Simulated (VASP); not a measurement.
# Cu2P2O7 with r2SCAN: from relaxation to properties, part 5 of 9

Aim: relax Cu2P2O7, then compute properties on the relaxed cell. The start is a cell from a database of measured crystal structures.

VASP 6.6.1; r2SCAN, no spin polarisation; plane waves and PAW (Cu, P, O).

Still holding for the runs below: This run has no spin polarisation, although Cu can carry a moment. Oxides and halides of Cu are often magnetic insulators, and a metal at this level, without U or exact exchange, may be an artefact.

So far. Step 3 (Second relaxation): It ends with a largest force of 0.008 eV/Å and a pressure of 0.09 GPa. The volume moved by under 0.01 %: the run met its threshold at the first step. Step 4 (Density, ELF and potential (r2SCAN)): In this run the pressure is 0.09 GPa, small enough to go on.

**5. Band structure (r2SCAN)**

The mesh alone shows little of the dispersion and can miss band extrema, so KPOINTS_OPT adds a path through the symmetry points after the self-consistent cycle.

Contents of INCAR:

```
SYSTEM = Cu2P2O7
PREC = Accurate
ENCUT = 520
EDIFF = 1E-06
NELM = 100
ISMEAR = 0
SIGMA = 0.05
LREAL = Auto
ALGO = Normal
METAGGA = R2SCAN
LASPH = .TRUE.
NBANDS = 122
LORBIT = 11
LWAVE = .FALSE.
LCHARG = .FALSE.
KPAR = 8
```

Contents of POSCAR:

```
Cu2P2O7
1.0
    3.4913944820     -4.0813054081     -0.0141363625
    3.4913944820      4.0813054081     -0.0141363625
   -3.1517220179      0.0000000000      8.5833480399
Cu P O
4 4 14
Direct
    0.6712906141      0.2917283905      0.5063433623
    0.7082716095      0.3287093859      0.9936566377
    0.3287093859      0.7082716095      0.4936566377
    0.2917283905      0.6712906141      0.0063433623
    0.1880462677      0.2037321383      0.2063922874
    0.7962678617      0.8119537323      0.2936077126
    0.8119537323      0.7962678617      0.7936077126
    0.2037321383      0.1880462677      0.7063922874
    0.9562208142      0.0437791858      0.2500000000
    0.0437791858      0.9562208142      0.7500000000
    0.3755296091      0.3759302202      0.3643866318
    0.6240697798      0.6244703909      0.1356133682
    0.6244703909      0.6240697798      0.6356133682
    0.3759302202      0.3755296091      0.8643866318
    0.0644153125      0.3759803735      0.1141831193
    0.6240196265      0.9355846875      0.3858168807
    0.9355846875      0.6240196265      0.8858168807
    0.3759803735      0.0644153125      0.6141831193
    0.3272913489      0.0266013310      0.1190189529
    0.9733986690      0.6727086511      0.3809810471
    0.6727086511      0.9733986690      0.8809810471
    0.0266013310      0.3272913489      0.6190189529
```

Contents of KPOINTS:

```
Automatic mesh
0
Gamma
5 5 3
0 0 0
```

Contents of KPOINTS_OPT:

```
Line mode
12
Line-mode
Reciprocal
  0.00000000   0.00000000   0.00000000 GAMMA
 -0.43295605  -0.43295605   0.16697494 Y

 -0.43295605  -0.43295605   0.16697494 Y
 -0.47412830  -0.47412830   0.47638818 F

 -0.47412830  -0.47412830   0.47638818 F
 -0.39178380  -0.39178380   0.85756170 H

 -0.39178380  -0.39178380   0.85756170 H
  0.00000000   0.00000000   0.50000000 Z

  0.00000000   0.00000000   0.50000000 Z
 -0.50000000   0.50000000   0.50000000 I

 -0.50000000   0.50000000   0.50000000 I
 -0.52587170   0.47412830   0.52361182 F1

 -0.60821620   0.39178380   0.14243830 H1
 -0.56704395   0.43295605  -0.16697494 Y1

 -0.56704395   0.43295605  -0.16697494 Y1
 -0.50000000   0.50000000   0.00000000 X

 -0.50000000   0.50000000   0.00000000 X
  0.00000000   0.00000000   0.00000000 GAMMA

  0.00000000   0.00000000   0.00000000 GAMMA
 -0.50000000   0.00000000   0.00000000 N

 -0.50000000   0.00000000   0.50000000 M
  0.00000000   0.00000000   0.00000000 GAMMA
```

The projector-augmented-wave data sets are Cu, P and O (PBE family, release 64).

Launch:

```console
$ mpirun -np 8 vasp_std
```

The program printed:

```text
[... set-up lines as in an earlier step ...]
 entering main loop
       N       E                     dE             d eps       ncg     rms          rms(c)
DAV:   1     0.195723967527E+04    0.19572E+04   -0.62310E+04  6200   0.151E+03
DAV:   2     0.126739917578E+03   -0.18305E+04   -0.15571E+04  6408   0.448E+02
DAV:   3    -0.240281332117E+03   -0.36702E+03   -0.34148E+03  6384   0.197E+02
DAV:   4    -0.267479049345E+03   -0.27198E+02   -0.26136E+02  8088   0.605E+01
DAV:   5    -0.268450237980E+03   -0.97119E+00   -0.96762E+00  8688   0.117E+01    0.523E+01
DAV:   6    -0.205740363406E+03    0.62710E+02   -0.10101E+02  9248   0.873E+01    0.307E+01
DAV:   7    -0.201676699206E+03    0.40637E+01   -0.38550E+01  7920   0.128E+02    0.147E+01
DAV:   8    -0.201423951180E+03    0.25275E+00   -0.58047E+00 10288   0.202E+01    0.351E+00
DAV:   9    -0.201525066540E+03   -0.10112E+00   -0.86233E-01  9344   0.644E+00    0.152E+00
DAV:  10    -0.201531580541E+03   -0.65140E-02   -0.10614E-01  8752   0.475E+00    0.681E-01
DAV:  11    -0.201536896254E+03   -0.53157E-02   -0.21203E-02  8872   0.180E+00    0.339E-01
DAV:  12    -0.201537366409E+03   -0.47016E-03   -0.59580E-03  9336   0.612E-01    0.214E-01
DAV:  13    -0.201537476693E+03   -0.11028E-03   -0.68538E-04  8784   0.174E-01    0.493E-02
DAV:  14    -0.201537449531E+03    0.27162E-04   -0.18523E-04  8152   0.691E-02    0.331E-02
DAV:  15    -0.201537441536E+03    0.79947E-05   -0.30725E-05  7776   0.219E-02    0.166E-02
DAV:  16    -0.201537439918E+03    0.16178E-05   -0.25608E-06  6696   0.147E-02    0.349E-03
DAV:  17    -0.201537440289E+03   -0.37092E-06   -0.18920E-06  4384   0.623E-03
   1 F= -.20153744E+03 E0= -.20152556E+03  d E =-.237668E-01
 Start KPOINTS_OPT (optional k-point list driver)
k-point batch [1-24\132]
       N       E                     dE             ncg
DAV:   1     0.375911750123E+05   -0.33579E+05     6424
DAV:   2    -0.435463589062E+04   -0.41946E+05     6296
DAV:   3    -0.133681496205E+05   -0.90135E+04     6350
DAV:   4    -0.140629300087E+05   -0.69478E+03     7720
DAV:   5    -0.140858956807E+05   -0.22966E+02     7560
DAV:   6    -0.140869848197E+05   -0.10891E+01     7632
DAV:   7    -0.140870620154E+05   -0.77196E-01     8456
DAV:   8    -0.140870637113E+05   -0.16959E-02     8408
DAV:   9    -0.140870637634E+05   -0.52096E-04     6832
DAV:  10    -0.140870637639E+05   -0.44951E-06     4984
[...]
k-point batch [121-132\132]
       N       E                     dE             ncg
DAV:   1     0.364616748974E+05    0.10827E+04     3272
DAV:   2     0.154972741212E+05   -0.20964E+05     3168
DAV:   3     0.109298957243E+05   -0.45674E+04     3206
DAV:   4     0.105729520514E+05   -0.35694E+03     3888
DAV:   5     0.105612018645E+05   -0.11750E+02     3808
DAV:   6     0.105606754230E+05   -0.52644E+00     3776
DAV:   7     0.105606386890E+05   -0.36734E-01     4328
DAV:   8     0.105606380347E+05   -0.65431E-03     4016
DAV:   9     0.105606380105E+05   -0.24239E-04     3336
DAV:  10     0.105606380103E+05   -0.22468E-06     2432
```

The job ended after 16 min (8 MPI ranks of Intel Xeon 6975P-C (Granite Rapids), shared host; peak memory 8 GiB; 1.7 h of CPU time).

Parts of OUTCAR (step 5):

```text
   k-points           NKPTS =     24   k-points in BZ     NKDIM =     24   number of bands    NBANDS=    122

   NELECT =     148.0000    total number of electrons

 E-fermi :   3.5463

 k-point     1 :       0.0000    0.0000    0.0000
  band No.  band energies     occupation
    ...
     70       2.5208      2.00000
     71       2.5251      2.00000
     72       2.7504      2.00000
     73       2.7557      2.00000
     74       3.5656      0.58408
     75       3.6260      0.02419
     76       4.1846      0.00000
     77       7.7340      0.00000
     78      10.0277      0.00000
     79      10.4795      0.00000
    ...

  Total        0.0779943      0.0964707     -0.0116940      0.0000000      0.0000000      0.0391707
  in kB        0.5116054      0.6328013     -0.0767072      0.0000000      0.0000000      0.2569413
  external PRESSURE =       0.3558998 kB  Pullay stress =       0.0000000 kB

 POSITION                                       TOTAL-FORCE (eV/Angst)
 -----------------------------------------------------------------------------------
      1.76643     -1.54911      4.33251        -0.004853      0.001566     -0.000413
      0.48878     -1.54911      8.51424         0.004853      0.001566      0.000413
      2.06464      1.54911      4.22257         0.004853     -0.001566      0.000413
      3.34229      1.54911      0.04083        -0.004853     -0.001566     -0.000413
      0.71736      0.06402      1.76600         0.001428     -0.002034      0.002698
      4.68957      0.06402      2.49740        -0.001428     -0.002034     -0.002698
      3.11371     -0.06402      6.78908        -0.001428      0.002034     -0.002698
     -0.85850     -0.06402      6.05767         0.001428      0.002034      0.002698
      2.70346     -3.72395      2.13170         0.000000      0.006404     -0.000000
      1.12760      3.72395      6.42337         0.000000     -0.006404     -0.000000
      1.47520      0.00164      3.11703        -0.002664      0.001760     -0.002500
      3.93173      0.00164      1.14637         0.002664      0.001760      0.002500
      2.35587     -0.00164      5.43804         0.002664     -0.001760      0.002500
     -0.10066     -0.00164      7.40871        -0.002664     -0.001760     -0.002500
      1.17772      1.27159      0.97385        -0.000047      0.001885      0.001337
      4.22921      1.27159      3.28955         0.000047      0.001885     -0.001337
      2.65335     -1.27159      7.58123         0.000047     -0.001885     -0.001337
     -0.39814     -1.27159      5.26552        -0.000047     -0.001885      0.001337
      0.86046     -1.22721      1.01658        -0.007254      0.001040      0.003499
      4.54646     -1.22721      3.24682         0.007254      0.001040     -0.003499
      2.97060      1.22721      7.53850         0.007254     -0.001040     -0.003499
     -0.71540      1.22721      5.30825        -0.007254     -0.001040      0.003499
 -----------------------------------------------------------------------------------
    total drift:                               -0.000000      0.000000      0.000000

  FREE ENERGIE OF THE ION-ELECTRON SYSTEM (eV)
  ---------------------------------------------------
  free  energy   TOTEN  =      -201.5374402893 eV

  energy  without entropy=     -201.5136734494  energy(sigma->0) =     -201.52555687

[... 8 parts as in an earlier step ...]

[... 8 further parts left out ...]
```

This step gave:

```yaml
scf_cycles: 17
bands: 122
pressure: 0.03559 GPa
```

The electronic bands at the labelled points (eV, zero at the Fermi level; # counts the bands kept):

| point | #54 | #55 | #56 | #57 | #58 | #59 | #60 | #61 |
| --- | --- | --- | --- | --- | --- | --- | --- | --- |
| Γ | -1.02 | -0.80 | -0.79 | 0.02 | 0.08 | 0.64 | 4.19 | 6.48 |
| 0.45 of the way | -0.88 | -0.86 | -0.55 | -0.12 | 0.16 | 0.44 | 5.10 | 6.85 |
| Y | -0.71 | -0.69 | -0.55 | -0.09 | 0.04 | 0.41 | 6.67 | 6.72 |
| 0.55 of the way | -0.71 | -0.66 | -0.43 | -0.24 | 0.14 | 0.30 | 6.55 | 6.61 |
| F | -0.70 | -0.66 | -0.37 | -0.30 | 0.20 | 0.24 | 6.48 | 6.60 |
| 0.45 of the way | -0.77 | -0.66 | -0.60 | -0.01 | 0.02 | 0.44 | 6.31 | 6.81 |
| H | -0.81 | -0.69 | -0.65 | -0.05 | 0.09 | 0.52 | 6.42 | 6.88 |
| 0.55 of the way | -0.89 | -0.88 | -0.57 | -0.10 | 0.13 | 0.49 | 5.59 | 5.73 |
| Z | -0.92 | -0.92 | -0.36 | -0.36 | 0.33 | 0.33 | 5.11 | 5.11 |
| 0.55 of the way | -0.77 | -0.77 | -0.13 | -0.13 | 0.02 | 0.02 | 5.99 | 5.99 |
| I | -0.68 | -0.68 | -0.34 | -0.34 | 0.22 | 0.22 | 6.54 | 6.54 |
| 0.55 of the way | -0.69 | -0.67 | -0.36 | -0.32 | 0.21 | 0.23 | 6.51 | 6.57 |
| F1 | -0.70 | -0.66 | -0.37 | -0.30 | 0.20 | 0.24 | 6.48 | 6.60 |
| jump to H1 | -0.81 | -0.69 | -0.65 | -0.05 | 0.09 | 0.52 | 6.42 | 6.88 |
| 0.45 of the way | -0.76 | -0.69 | -0.62 | -0.03 | 0.03 | 0.49 | 6.69 | 6.79 |
| Y1 | -0.71 | -0.69 | -0.55 | -0.09 | 0.04 | 0.41 | 6.67 | 6.72 |
| 0.45 of the way | -0.75 | -0.68 | -0.59 | -0.04 | 0.04 | 0.48 | 6.71 | 6.77 |
| X | -0.80 | -0.67 | -0.59 | -0.07 | 0.10 | 0.51 | 6.73 | 6.80 |
| 0.55 of the way | -0.82 | -0.78 | -0.18 | -0.07 | 0.02 | 0.15 | 5.09 | 6.87 |
| Γ | -1.02 | -0.80 | -0.79 | 0.02 | 0.08 | 0.64 | 4.19 | 6.48 |
| 0.55 of the way | -0.94 | -0.82 | -0.40 | -0.09 | 0.07 | 0.33 | 5.04 | 6.74 |
| N | -0.94 | -0.77 | -0.16 | -0.09 | 0.00 | 0.05 | 6.41 | 6.54 |
| jump to M | -0.92 | -0.91 | -0.08 | -0.07 | 0.03 | 0.07 | 6.29 | 6.43 |
| 0.45 of the way | -0.93 | -0.87 | -0.48 | 0.00 | 0.03 | 0.41 | 5.00 | 6.63 |
| Γ | -1.02 | -0.80 | -0.79 | 0.02 | 0.08 | 0.64 | 4.19 | 6.48 |

Of the projections kept (Cu, P, O), the largest for each band there; the rest of the weight can lie on other orbitals:

| point | #54 | #55 | #56 | #57 | #58 | #59 | #60 | #61 |
| --- | --- | --- | --- | --- | --- | --- | --- | --- |
| Γ | Cu 0.85 | Cu 0.78 | Cu 0.86 | Cu 0.70 | Cu 0.69 | Cu 0.61 | O 0.49 | O 0.58 |
| Y | Cu 0.71 | Cu 0.76 | Cu 0.77 | Cu 0.71 | Cu 0.70 | Cu 0.66 | Cu 0.40 | P 0.37 |
| F | Cu 0.74 | Cu 0.72 | Cu 0.75 | Cu 0.75 | Cu 0.68 | Cu 0.68 | Cu 0.37 | P 0.37 |
| H | Cu 0.83 | Cu 0.69 | Cu 0.77 | Cu 0.70 | Cu 0.68 | Cu 0.65 | Cu 0.47 | Cu 0.52 |
| Z | Cu 0.82 | Cu 0.82 | Cu 0.76 | Cu 0.76 | Cu 0.65 | Cu 0.65 | O 0.55 | O 0.55 |
| I | Cu 0.73 | Cu 0.73 | Cu 0.75 | Cu 0.75 | Cu 0.68 | Cu 0.68 | Cu 0.35 | Cu 0.35 |

There is no gap at this level.

Of the bands kept, 2 cross the Fermi level on this path.

**6. Total and projected DOS (r2SCAN)**

A density of states needs more k-points than a total energy; ISMEAR = -5 takes tetrahedra, and LORBIT projects the states on the PAW spheres. The mesh is finer than in the run before.

Changes to INCAR since step 5:

```diff
@@ -5,3 +5,3 @@
 NELM = 100
-ISMEAR = 0
+ISMEAR = -5
 SIGMA = 0.05
@@ -16 +16,2 @@
 KPAR = 8
+NEDOS = 2001
```

POSCAR is that of step 5.

Contents of KPOINTS:

```
Automatic mesh
0
Gamma
7 7 4
0 0 0
```

Launch:

```console
$ mpirun -np 8 vasp_std
```

The program printed:

```text
[... set-up lines as in an earlier step ...]
 entering main loop
       N       E                     dE             d eps       ncg     rms          rms(c)
DAV:   1     0.196222084536E+04    0.19622E+04   -0.62598E+04 15548   0.151E+03
DAV:   2     0.128564976719E+03   -0.18337E+04   -0.15595E+04 15992   0.447E+02
DAV:   3    -0.239647500344E+03   -0.36821E+03   -0.34252E+03 15946   0.197E+02
DAV:   4    -0.267454737361E+03   -0.27807E+02   -0.26778E+02 20128   0.613E+01
DAV:   5    -0.268430150139E+03   -0.97541E+00   -0.97214E+00 22048   0.119E+01    0.523E+01
DAV:   6    -0.205754246449E+03    0.62676E+02   -0.10179E+02 23160   0.874E+01    0.308E+01
DAV:   7    -0.201652359184E+03    0.41019E+01   -0.38820E+01 19840   0.129E+02    0.147E+01
DAV:   8    -0.201410871469E+03    0.24149E+00   -0.58243E+00 25768   0.201E+01    0.351E+00
DAV:   9    -0.201510070267E+03   -0.99199E-01   -0.85839E-01 23432   0.650E+00    0.152E+00
DAV:  10    -0.201517123351E+03   -0.70531E-02   -0.10703E-01 21864   0.476E+00    0.683E-01
DAV:  11    -0.201522297358E+03   -0.51740E-02   -0.21199E-02 22320   0.178E+00    0.338E-01
DAV:  12    -0.201522806249E+03   -0.50889E-03   -0.59083E-03 23248   0.612E-01    0.213E-01
DAV:  13    -0.201522932116E+03   -0.12587E-03   -0.67424E-04 22112   0.171E-01    0.488E-02
DAV:  14    -0.201522906600E+03    0.25516E-04   -0.18060E-04 20360   0.686E-02    0.325E-02
DAV:  15    -0.201522895787E+03    0.10814E-04   -0.32433E-05 17808   0.217E-02    0.169E-02
DAV:  16    -0.201522893675E+03    0.21112E-05   -0.26668E-06 17032   0.150E-02    0.353E-03
DAV:  17    -0.201522893711E+03   -0.36229E-07   -0.18483E-06 10552   0.601E-03
   1 F= -.20152289E+03 E0= -.20152289E+03  d E =0.000000E+00
 -----------------------------------------------------------------------------
|                                                                             |
|           W    W    AA    RRRRR   N    N  II  N    N   GGGG   !!!           |
|           W    W   A  A   R    R  NN   N  II  NN   N  G    G  !!!           |
|           W    W  A    A  R    R  N N  N  II  N N  N  G       !!!           |
|           W WW W  AAAAAA  RRRRR   N  N N  II  N  N N  G  GGG   !            |
|           WW  WW  A    A  R   R   N   NN  II  N   NN  G    G                |
|           W    W  A    A  R    R  N    N  II  N    N   GGGG   !!!           |
|                                                                             |
|     Tetrahedron method does not include variations of the Fermi             |
|     occupations, so forces and stress will be inaccurate. We suggest        |
|     using a different smearing scheme ISMEAR = 1 or 2 for metals in         |
|     relaxations.                                                            |
|                                                                             |
 -----------------------------------------------------------------------------
```

Wall time 9.8 min (8 MPI ranks); peak memory 8.7 GiB; 67 min of CPU time.

From OUTCAR (step 6):

```text
   k-points           NKPTS =     60   k-points in BZ     NKDIM =     60   number of bands    NBANDS=    122

   NELECT =     148.0000    total number of electrons

 E-fermi :   3.5551

 k-point     1 :       0.0000    0.0000    0.0000
  band No.  band energies     occupation
    ...
     70       2.5234      2.00000
     71       2.5282      2.00000
     72       2.7531      2.00000
     73       2.7583      2.00000
     74       3.5669      0.55597
     75       3.6280      0.00000
     76       4.1857      0.00000
     77       7.7341      0.00000
     78      10.0278      0.00000
     79      10.4802      0.00000
    ...

  Total        0.0985487      0.1579120     -0.0494002      0.0000000      0.0000000      0.0740310
  in kB        0.6464321      1.0358266     -0.3240415      0.0000000      0.0000000      0.4856075
  external PRESSURE =       0.4527391 kB  Pullay stress =       0.0000000 kB

 POSITION                                       TOTAL-FORCE (eV/Angst)
 -----------------------------------------------------------------------------------
      1.76643     -1.54911      4.33251        -0.007931     -0.014580      0.004851
      0.48878     -1.54911      8.51424         0.007931     -0.014580     -0.004851
      2.06464      1.54911      4.22257         0.007931      0.014580     -0.004851
      3.34229      1.54911      0.04083        -0.007931      0.014580      0.004851
      0.71736      0.06402      1.76600        -0.002890     -0.007416     -0.017568
      4.68957      0.06402      2.49740         0.002890     -0.007416      0.017568
      3.11371     -0.06402      6.78908         0.002890      0.007416      0.017568
     -0.85850     -0.06402      6.05767        -0.002890      0.007416     -0.017568
      2.70346     -3.72395      2.13170         0.000000      0.006762      0.000000
      1.12760      3.72395      6.42337         0.000000     -0.006762      0.000000
      1.47520      0.00164      3.11703         0.005294      0.007123      0.016298
      3.93173      0.00164      1.14637        -0.005294      0.007123     -0.016298
      2.35587     -0.00164      5.43804        -0.005294     -0.007123     -0.016298
     -0.10066     -0.00164      7.40871         0.005294     -0.007123      0.016298
      1.17772      1.27159      0.97385         0.000406      0.009495      0.011547
      4.22921      1.27159      3.28955        -0.000406      0.009495     -0.011547
      2.65335     -1.27159      7.58123        -0.000406     -0.009495     -0.011547
     -0.39814     -1.27159      5.26552         0.000406     -0.009495      0.011547
      0.86046     -1.22721      1.01658        -0.006961      0.006295      0.016770
      4.54646     -1.22721      3.24682         0.006961      0.006295     -0.016770
      2.97060      1.22721      7.53850         0.006961     -0.006295     -0.016770
     -0.71540      1.22721      5.30825        -0.006961     -0.006295      0.016770
 -----------------------------------------------------------------------------------
    total drift:                               -0.000000      0.000000      0.000000

  FREE ENERGIE OF THE ION-ELECTRON SYSTEM (eV)
  ---------------------------------------------------
  free  energy   TOTEN  =      -201.5228937115 eV

  energy  without entropy=     -201.5228937115  energy(sigma->0) =     -201.52289371

[... 7 parts as in an earlier step ...]

[... 9 further parts left out ...]
```

With tetrahedra the forces and stress of a metal are not exact derivatives of the energy.

This step gave:

```yaml
irreducible_k_points: 60
free_energy_toten: -201.5229 eV
fermi_energy: 3.555 eV
pressure: 0.04527 GPa
dos_at_the_fermi_level: 24.17 states/eV/cell
```

The density of states has structure finer than the step of the table below, so its rows give means over 1 eV, whole bins alone (the curve runs from -12.0 to 7.21 eV). Peaks (eV: height): total -2.0: 47.8, -1.6: 52.4, -1.4: 40.8, -1.1: 29.5; Cu d -2.0: 36.1, -1.6: 43.8, -1.4: 29.7, -1.1: 22.9; O p -5.4: 14.7, -5.1: 11.1, -3.8: 13.0, -2.8: 12.0; Cu p -6.9: 0.327, -6.8: 0.321, -5.3: 0.563, -5.1: 0.508; O s -9.5: 0.901, -9.2: 0.682, -6.9: 0.690, -6.8: 0.610.

States under -12.0 eV and over 7.2 eV are left out. Table of density of states by energy, zero at the Fermi level; means over each step; 7 of 8 lines; values in states/eV/cell:

| energy (eV) | total | Cu d | O p | Cu p | O s | P p | Cu s |
| --- | --- | --- | --- | --- | --- | --- | --- |
| -11 | 0 | 0 | 0 | 0 | 0 | 0 | 0 |
| -10 | 1.02 | 0.0327 | 0.437 | 0.0168 | 0.0924 | 0.0484 | 0.0550 |
| -9 | 5.03 | 0.205 | 2.29 | 0.118 | 0.405 | 0.418 | 0.156 |
| -8 | 6.75 | 0.296 | 3.33 | 0.119 | 0.291 | 0.894 | 0.245 |
| -7 | 10.4 | 0.679 | 5.31 | 0.198 | 0.426 | 1.45 | 0.111 |
| -6 | 6.99 | 0.450 | 3.75 | 0.0958 | 0.113 | 0.220 | 0.140 |
| -5 | 14.9 | 1.58 | 8.22 | 0.316 | 0.125 | 0.232 | 0.0992 |
| -4 | 16.3 | 1.98 | 9.19 | 0.205 | 0.0958 | 0.121 | 0.0907 |
| -3 | 14.4 | 3.07 | 7.82 | 0.116 | 0.0521 | 0.0665 | 0.0410 |
| -2 | 16.5 | 11.2 | 3.46 | 0.0467 | 0.0447 | 0.0599 | 0.0255 |
| -1 | 20.0 | 14.4 | 3.65 | 0.0403 | 0.131 | 0.0993 | 0.145 |
| 0 | 7.21 | 4.59 | 1.80 | 0.0307 | 0.128 | 0.0635 | 0.0116 |
| 1 | 0.174 | 0.0999 | 0.0573 | 5.3e-4 | 0.00111 | 3.7e-4 | 3.1e-5 |
| 2 | 0 | 0 | 0 | 0 | 0 | 0 | 0 |
| 3 | 0 | 0 | 0 | 0 | 0 | 0 | 0 |
| 4 | 0.0402 | 0.00109 | 0.00133 | 1.2e-4 | 0.00892 | 2.4e-5 | 0.00608 |
| 5 | 0.660 | 0.0162 | 0.0543 | 0.00665 | 0.128 | 0.00419 | 0.0951 |
| 6 | 1.92 | 0.0413 | 0.227 | 0.0421 | 0.293 | 0.0599 | 0.272 |

The finer mesh and the other smearing move the Fermi level by +0.01 eV from the 5×5×3 run, a small shift, which tests the Fermi level alone. Of the states within 0.3 eV of the Fermi level, the largest shares in the PAW spheres are Cu d 63 % and O p 25 %. The rest lies in smaller channels or between the spheres.

[end of part 5 of 9]

[Lines on the potential files, build, host, timing and source positions are cut from VASP's logs without a mark.]

[Logs are printed without paths, hosts, clocks, repeated set-up lines and the standing remarks that a program may print on its own settings, such as how far it seeks lower states.]

[Hosts, paths, dates, database ids (printed as entryN), source tags and the programs' standing remarks are cut or masked in the printed files.]

[A measured line is paired with the nearest computed mode of its activity, which favours agreement.]

[In band tables of VASP the shares of atoms and orbitals are scaled to a sum of 1 inside the atoms' spheres.]
